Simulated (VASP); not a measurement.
# ZnGeAs2 (R3m) in VASP: further runs

Runs on ZnGeAs2. Level: PBEsol. Tasks: single point.

Program: VASP 6.6.1. These are calculated values, not measurements. Logs are shortened: lines on timing, memory, paths and dates and some standing lists are left out, and cuts for length are marked.

### Step 1. The cell of the first run

It takes space group R3m (No. 160, trigonal). The conventional cell has a = 4.070 Å, b = 4.070 Å, c = 19.774 Å, α = 90.00°, β = 90.00°, γ = 120.00°. Zn (site symmetry 3m) has 4 As at 2.42 to 2.56 Å within 3.2 Å. Ge (site symmetry 3m) has 4 As at 2.42 to 2.57 Å within 3.2 Å. Within 3.2 Å of As (site symmetry 3m) lie 1 Ge at 2.42 Å and 3 Zn at 2.42 Å. Within 3.4 Å of As (site symmetry 3m) lie 1 Zn at 2.56 Å and 3 Ge at 2.57 Å.

### Step 2. Single point, PBEsol

Input file INCAR:

```
SYSTEM = ZnGeAs2
PREC     = Accurate       ! precision mode
ENCUT    = 500            ! plane-wave cutoff, eV
EDIFF    = 1E-6           ! SCF threshold, eV
ISMEAR   = -1             ! smearing method
SIGMA    = 0.05           ! smearing width, eV
LREAL    = .FALSE.        ! projectors in reciprocal space
LASPH    = .TRUE.         ! aspherical terms in the spheres
NELM     = 120            ! most SCF steps
ALGO     = Normal         ! electronic algorithm
ISIF     = 2              ! what is computed and relaxed
LWAVE    = .FALSE.        ! write WAVECAR
LCHARG   = .FALSE.        ! write CHGCAR
GGA      = PS             ! functional
NBANDS   = 26             ! bands
GGA_COMPAT= .FALSE.
```

Input file KPOINTS:

```
regular mesh
0
G
  2 2 2
  0 0 0
```

Input file POSCAR:

```
ZnGeAs2
1.0
    2.0350390000      1.1749303145      6.5911826667
   -2.0350390000      1.1749303145      6.5911826667
    0.0000000000     -2.3498606289      6.5911826667
Zn Ge As
1 1 2
Direct
    0.5080623333      0.5080623333      0.5080623333
    0.9928816667      0.9928816667      0.9928816667
    0.8706956667      0.8706956667      0.8706956667
    0.3783603333      0.3783603333      0.3783603333
```

Potentials or basis: VASP PAW PBE potentials, release 64 (Zn, Ge_d, As).

Launch:

```sh
$ cat potpaw_PBE.64/Zn/POTCAR potpaw_PBE.64/Ge_d/POTCAR potpaw_PBE.64/As/POTCAR > POTCAR
$ mpirun -np 1 vasp_std > vasp.out
```

OUTCAR:

```text
SYSTEM = ZnGeAs2
   PREC = Accurate
   ENCUT = 500
   EDIFF = 1E-6
   ISMEAR = -1
   LREAL = .FALSE.
   LASPH = .TRUE.
   NELM = 120
   ISIF = 2
   GGA = PS

 ion  position               nearest neighbor table
   1  0.508  0.508  0.508-   3 2.42   3 2.42   3 2.42   4 2.56
   2  0.993  0.993  0.993-   3 2.42   4 2.57   4 2.57   4 2.57
   3  0.871  0.871  0.871-   2 2.42   1 2.42   1 2.42   1 2.42
   4  0.378  0.378  0.378-   1 2.56   2 2.57   2 2.57   2 2.57

  LATTYP: Found a trigonal (rhomboedric) cell.
 ALAT       =     6.9975377042
 COS(alpha) =     0.8308449475

  Lattice vectors:

 A1 = (   2.0350390000,   1.1749303145,   6.5911826667)
 A2 = (  -2.0350390000,   1.1749303145,   6.5911826667)
 A3 = (   0.0000000000,  -2.3498606289,   6.5911826667)

Analysis of symmetry for initial positions (statically):
=====================================================================
 Subroutine PRICEL returns:
 Original cell was already a primitive cell.

 Routine SETGRP: Setting up the symmetry group for a
 trigonal (rhombohedral) supercell.

 Subroutine GETGRP returns: Found  6 space group operations
 (whereof  6 operations were pure point group operations)
 out of a pool of 12 trial point group operations.

The static configuration has the point symmetry C_3v.

Analysis of symmetry for dynamics (positions and initial velocities):
=====================================================================
 Subroutine PRICEL returns:
 Original cell was already a primitive cell.

 Routine SETGRP: Setting up the symmetry group for a
 trigonal (rhombohedral) supercell.

 Subroutine GETGRP returns: Found  6 space group operations
 (whereof  6 operations were pure point group operations)
 out of a pool of 12 trial point group operations.

The dynamic configuration has the point symmetry C_3v.

 Subroutine INISYM returns: Found  6 space group operations
 (whereof  6 operations are pure point group operations),
 and found     1 'primitive' translations

----------------------------------------------------------------------------------------

                                     Primitive cell

  volume of cell :      94.5583

  direct lattice vectors                    reciprocal lattice vectors
     2.035039000  1.174930315  6.591182667     0.245695537  0.141852384  0.050572613
    -2.035039000  1.174930315  6.591182667    -0.245695537  0.141852384  0.050572613
     0.000000000 -2.349860629  6.591182667     0.000000000 -0.283704769  0.050572613

  length of vectors
     6.997537704  6.997537704  6.997537704     0.288177003  0.288177003  0.288177003

  position of ions in fractional coordinates (direct lattice)
     0.508062333  0.508062333  0.508062333
     0.992881667  0.992881667  0.992881667
     0.870695667  0.870695667  0.870695667
     0.378360333  0.378360333  0.378360333

  ion indices of the primitive-cell ions
   primitive index   ion index
                 1           1
                 2           2
                 3           3
                 4           4

----------------------------------------------------------------------------------------

 KPOINTS: regular mesh

Automatic generation of k-mesh.
 Grid dimensions read from file:
 generate k-points for:    2    2    2

 Generating k-lattice:

  Cartesian coordinates                     Fractional coordinates (reciprocal lattice)
     0.122847769  0.070926192  0.025286307     0.500000000  0.000000000  0.000000000
    -0.122847769  0.070926192  0.025286307     0.000000000  0.500000000  0.000000000
     0.000000000 -0.141852384  0.025286307     0.000000000  0.000000000  0.500000000

  Length of vectors
     0.144088502  0.144088502  0.144088502

  Shift w.r.t. Gamma in fractional coordinates (k-lattice)
     0.000000000  0.000000000  0.000000000

 Subroutine IBZKPT returns following result:
 ===========================================

 Found      4 irreducible k-points:

 Following reciprocal coordinates:
            Coordinates               Weight
  0.000000  0.000000  0.000000      1.000000
  0.500000  0.000000  0.000000      3.000000
  0.500000  0.500000  0.000000      3.000000
  0.500000  0.500000  0.500000      1.000000
   k-points           NKPTS =      4   k-points in BZ     NKDIM =      4   number of bands    NBANDS=     26
   number of dos      NEDOS =    301   number of ions     NIONS =      4
   total plane-waves  NPLWV = 157464
   dimension x,y,z NGX =    54 NGY =   54 NGZ =   54
   dimension x,y,z NGXF=   108 NGYF=  108 NGZF=  108
   ions per type =               1   1   2
   NGX,Y,Z   is equivalent  to a cutoff of  12.83, 12.83, 12.83 a.u.
   NGXF,Y,Z  is equivalent  to a cutoff of  25.66, 25.66, 25.66 a.u.
 SYSTEM =  ZnGeAs2
   PREC   = accura    normal or accurate (medium, high low for compatibility)
   ISTART =      0    job   : 0-new  1-cont  2-samecut
   ICHARG =      2    charge: 1-file 2-atom 10-const
   ISPIN  =      1    spin polarized calculation?
   LNONCOLLINEAR =      F non collinear calculations
   LSORBIT =      F    spin-orbit coupling
   LASPH  =      T    aspherical Exc in radial PAW
   ENCUT  =  500.0 eV  36.75 Ry    6.06 a.u.  12.76 12.76 12.76*2*pi/ulx,y,z
   NELM   =    120;   NELMIN=  2; NELMDL= -5     # of ELM steps
   EDIFF  = 0.1E-05   stopping-criterion for ELM
   LREAL  =      F    real-space projection
   EDIFFG = 0.1E-04   stopping-criterion for IOM
   NSW    =      0    number of steps for IOM
   IBRION =     -1    ionic relax: 0-MD 1-quasi-New 2-CG
   NFREE  =      0    steps in history (QN), initial steepest desc. (CG)
   ISIF   =      2    stress and relaxation
   ISYM   =      2    0-nonsym 1-usesym 2-fastsym
   POTIM  = 0.5000    time-step for ionic-motion
   TEBEG  =    0.0;   TEEND  =   0.0 temperature during run
   PSTRESS=    0.0 pullay stress
   NELECT =      36.0000    total number of electrons
   NUPDOWN=      -1.0000    fix difference up-down
   EMIN   =  10.00;   EMAX   =-10.00  energy-range for DOS
   EFERMI =   0.00;   METHOD = LEGACY
   ISMEAR =    -1;   SIGMA  =   0.05  broadening in eV -4-tet -1-fermi 0-gaus
   EFERMI_NEDOS =   21; number of points for ismear=-14 and -15
   IALGO  =     38    algorithm
   IMIX   =      4    mixing-type and parameters
     AMIX     =   0.40;   BMIX     =  1.00
     AMIX_MAG =   1.60;   BMIX_MAG =  1.00
  volume/ion in A,a.u.               =      23.64       159.53
  Fermi-wavevector in a.u.,A,eV,Ry     =   1.186522  2.242202 19.154755  1.407835
  Thomas-Fermi vector in A             =   2.322693
   LORBIT       =      0    0 simple, 1 ext, 2 COOP (PROOUT), +10 PAW based schemes
   GGA     = PS    functional components
   LHFCALC =     F    Hartree Fock is set to
   AEXX    =    0.0000 exact exchange contribution
   IVDW    =     0    specifies the selected vdW correction
   LEPSILON=     F    determine dielectric tensor
   LRPA    =     F    only Hartree local field effects (RPA)
 non-spin polarized calculation
  energy-cutoff  :      500.00
  volume of cell :       94.56
 maximum number of plane-waves:      2437
 NGX is ok and might be reduce to    54
   NGX = 25   NGY = 25   NGZ = 25

 number of electron      36.0000001 magnetization

 Free energy of the ion-electron system (eV)
  ---------------------------------------------------
  ext. energy  EPLUGINS =         0.00000000
  ---------------------------------------------------
  free energy    TOTEN  =       -14.99189386 eV

  energy without entropy =      -14.95304051  energy(sigma->0) =      -14.97246719

 E-fermi :   3.1111     XC(G=0):  -9.4758

 val. band max:        3.0351691542   @ k =   0.0000   0.0000   0.0000
 cond. band min:       3.1460647891   @ k =   0.5000   0.5000   0.0000
 fundamental gap:      0.1108956349
 Fermi energy:         3.1110813918

 k-point     1 :       0.0000    0.0000    0.0000
  band No.  band energies     occupation
      1     -21.3529      2.00000
      2     -21.3304      2.00000
      3     -21.3304      2.00000
      4     -21.3170      2.00000
      5     -21.3170      2.00000
      6      -9.6532      2.00000
[... 18 lines left out ...]
     25       8.1424      0.00000
     26       9.9026      0.00000

 k-point     2 :       0.5000    0.0000    0.0000
  band No.  band energies     occupation
      1     -21.3497      2.00000
      2     -21.3345      2.00000
      3     -21.3298      2.00000
      4     -21.3177      2.00000
      5     -21.3127      2.00000
      6      -8.2211      2.00000
[... 18 lines left out ...]
     25       9.4049      0.00000
     26      11.0527      0.00000

 k-point     3 :       0.5000    0.5000    0.0000
  band No.  band energies     occupation
      1     -21.3497      2.00000
      2     -21.3345      2.00000
      3     -21.3298      2.00000
      4     -21.3176      2.00000
      5     -21.3127      2.00000
      6      -8.2916      2.00000
[... 18 lines left out ...]
     25      12.0094      0.00000
     26      12.8524      0.00000

 k-point     4 :       0.5000    0.5000    0.5000
  band No.  band energies     occupation
      1     -21.3529      2.00000
      2     -21.3304      2.00000
      3     -21.3304      2.00000
      4     -21.3170      2.00000
      5     -21.3170      2.00000
      6      -9.3287      2.00000
[... 18 lines left out ...]
     25       8.5484      0.00000
     26       9.1094      0.00000

------------------------ aborting loop because EDIFF is reached ----------------------------------------

  FORCE on cell =-STRESS in cart. coord.  units (eV):
  Direction    XX          YY          ZZ          XY          YZ          ZX
  --------------------------------------------------------------------------------------
  -------------------------------------------------------------------------------------
  Total        2.5905845      2.5905845     -1.5675723      0.0000000     -0.0000000      0.0000000
  in kB       43.8943784     43.8943784    -26.5606510      0.0000000     -0.0000000      0.0000000
  external PRESSURE =      20.4093686 kB  Pullay stress =       0.0000000 kB

 VOLUME and BASIS-vectors are now :
 -----------------------------------------------------------------------------
  energy-cutoff  :      500.00
  volume of cell :       94.56
      direct lattice vectors                 reciprocal lattice vectors
     2.035039000  1.174930315  6.591182667     0.245695537  0.141852384  0.050572613
    -2.035039000  1.174930315  6.591182667    -0.245695537  0.141852384  0.050572613
     0.000000000 -2.349860629  6.591182667     0.000000000 -0.283704769  0.050572613

 POSITION                                       TOTAL-FORCE (eV/Angst)
 -----------------------------------------------------------------------------------
      0.00000      0.00000     10.04619         0.000000     -0.000000     -0.640744
      0.00000      0.00000     19.63279         0.000000      0.000000      0.607484
      0.00000      0.00000     17.21674         0.000000      0.000000      0.280965
      0.00000      0.00000      7.48153         0.000000     -0.000000     -0.247705
 -----------------------------------------------------------------------------------
    total drift:                                0.000000      0.000000      0.000247

  FREE ENERGIE OF THE ION-ELECTRON SYSTEM (eV)
  ---------------------------------------------------
  free  energy   TOTEN  =       -14.9918938596 eV

  energy  without entropy=      -14.9530405113  energy(sigma->0) =      -14.97246719
```

Run time: 65 s. Hardware: 1 thread of Intel Xeon 8259CL, shared host; peak memory 0.39 GiB.

Results:

```yaml
Free_energy: -14.9919 eV
Pressure: 2.0 GPa
Largest_force: 0.641 eV/Å
Band_gap_on_the_k_mesh: zero (bands 18 and 19 overlap by 0.10 eV)
```

Forces in eV/Å, atoms in the order of the input:
```
Zn   0.000  0.000 -0.641
Ge   0.000  0.000  0.607
As   0.000  0.000  0.281
As   0.000  0.000 -0.248
```

Levels at points of the mesh, in eV from the Fermi level:
```
           k point  band 15  band 16  band 17  band 18  band 19  band 20  band 21  band 22
(0.00, 0.00, 0.00)    -1.37    -1.00    -0.08     0.14     0.14     1.52     2.75     2.75
(0.50, 0.00, 0.00)    -3.63    -2.99    -2.46    -1.68     1.20     2.83     3.49     5.14
(0.50, 0.50, 0.00)    -2.88    -2.82    -1.08    -1.06     0.04     1.21     2.17     3.91
(0.50, 0.50, 0.50)    -1.17    -1.17    -0.31    -0.31     0.13     2.01     3.23     3.23
```

Caveat: the k points lie up to 0.91 Å⁻¹ apart, too coarse for converged energies, forces and pressures; semilocal functionals underestimate gaps, and a narrow one can read as zero; the PAW data sets were made with another functional, which shifts forces and pressure a little.

### Step 3. Single point, PBEsol

Input file INCAR:

```
PREC = Accurate
ENCUT = 500
EDIFF = 1E-6
ISMEAR = -1
SIGMA = 0.05
LREAL = F
LASPH = T
NELM = 120
ALGO = Normal
ISIF = 2
LWAVE = F
LCHARG = F
GGA = PS
NBANDS = 26
GGA_COMPAT = F
```

Input file KPOINTS:

```
regular mesh
0
Gamma
  4 4 4
```

POSCAR is that of step 2.

Potentials or basis: VASP PAW PBE potentials, release 64 (Zn, Ge_d, As).

Launch:

```sh
$ cat potpaw_PBE.64/Zn/POTCAR potpaw_PBE.64/Ge_d/POTCAR potpaw_PBE.64/As/POTCAR > POTCAR
$ mpirun -np 1 vasp_std > vasp.out
```

Wall time 2.6 min (1 thread of Intel Xeon 8259CL, shared host); peak memory 0.4 GiB.

It converged, with:

- Free energy: -16.8915 eV
- Pressure: -2.3 GPa
- Largest force: 0.373 eV/Å
- Band gap on the k mesh: zero (bands 18 and 19 overlap by 0.48 eV)

Forces in eV/Å, atoms in the order of the input:
```
Zn   0.000  0.000 -0.076
Ge   0.000  0.000  0.373
As   0.000  0.000 -0.069
As   0.000  0.000 -0.228
```

Stress tensor (GPa, compression positive):
```
-2.14  0.00  0.00
 0.00 -2.14  0.00
 0.00  0.00 -2.50
```

Levels at points of the mesh, in eV from the Fermi level:
```
           k point  band 14  band 15  band 16  band 17  band 18  band 19  band 20  band 21  band 22  band 23
(0.00, 0.00, 0.00)    -1.60    -1.60    -1.17    -0.16     0.35     0.35     1.76     2.54     2.54     3.47
(0.50, 0.00, 0.00)    -4.82    -3.66    -3.06    -2.75    -1.38     1.00     3.12     3.45     4.97     5.21
(0.50, 0.50, 0.00)    -5.46    -2.99    -2.87    -1.13    -0.86    -0.13     1.21     2.37     3.80     4.55
(0.50, 0.50, 0.50)    -3.59    -1.48    -1.48    -0.07    -0.05    -0.05     2.32     3.03     3.03     4.96
```

Caveat: the k points lie up to 0.45 Å⁻¹ apart; semilocal functionals underestimate gaps, and a narrow one can read as zero; the PAW data sets were made with another functional, which shifts forces and pressure a little.

The gap in the log of VASP goes by the Fermi energy; the results here count the filled bands.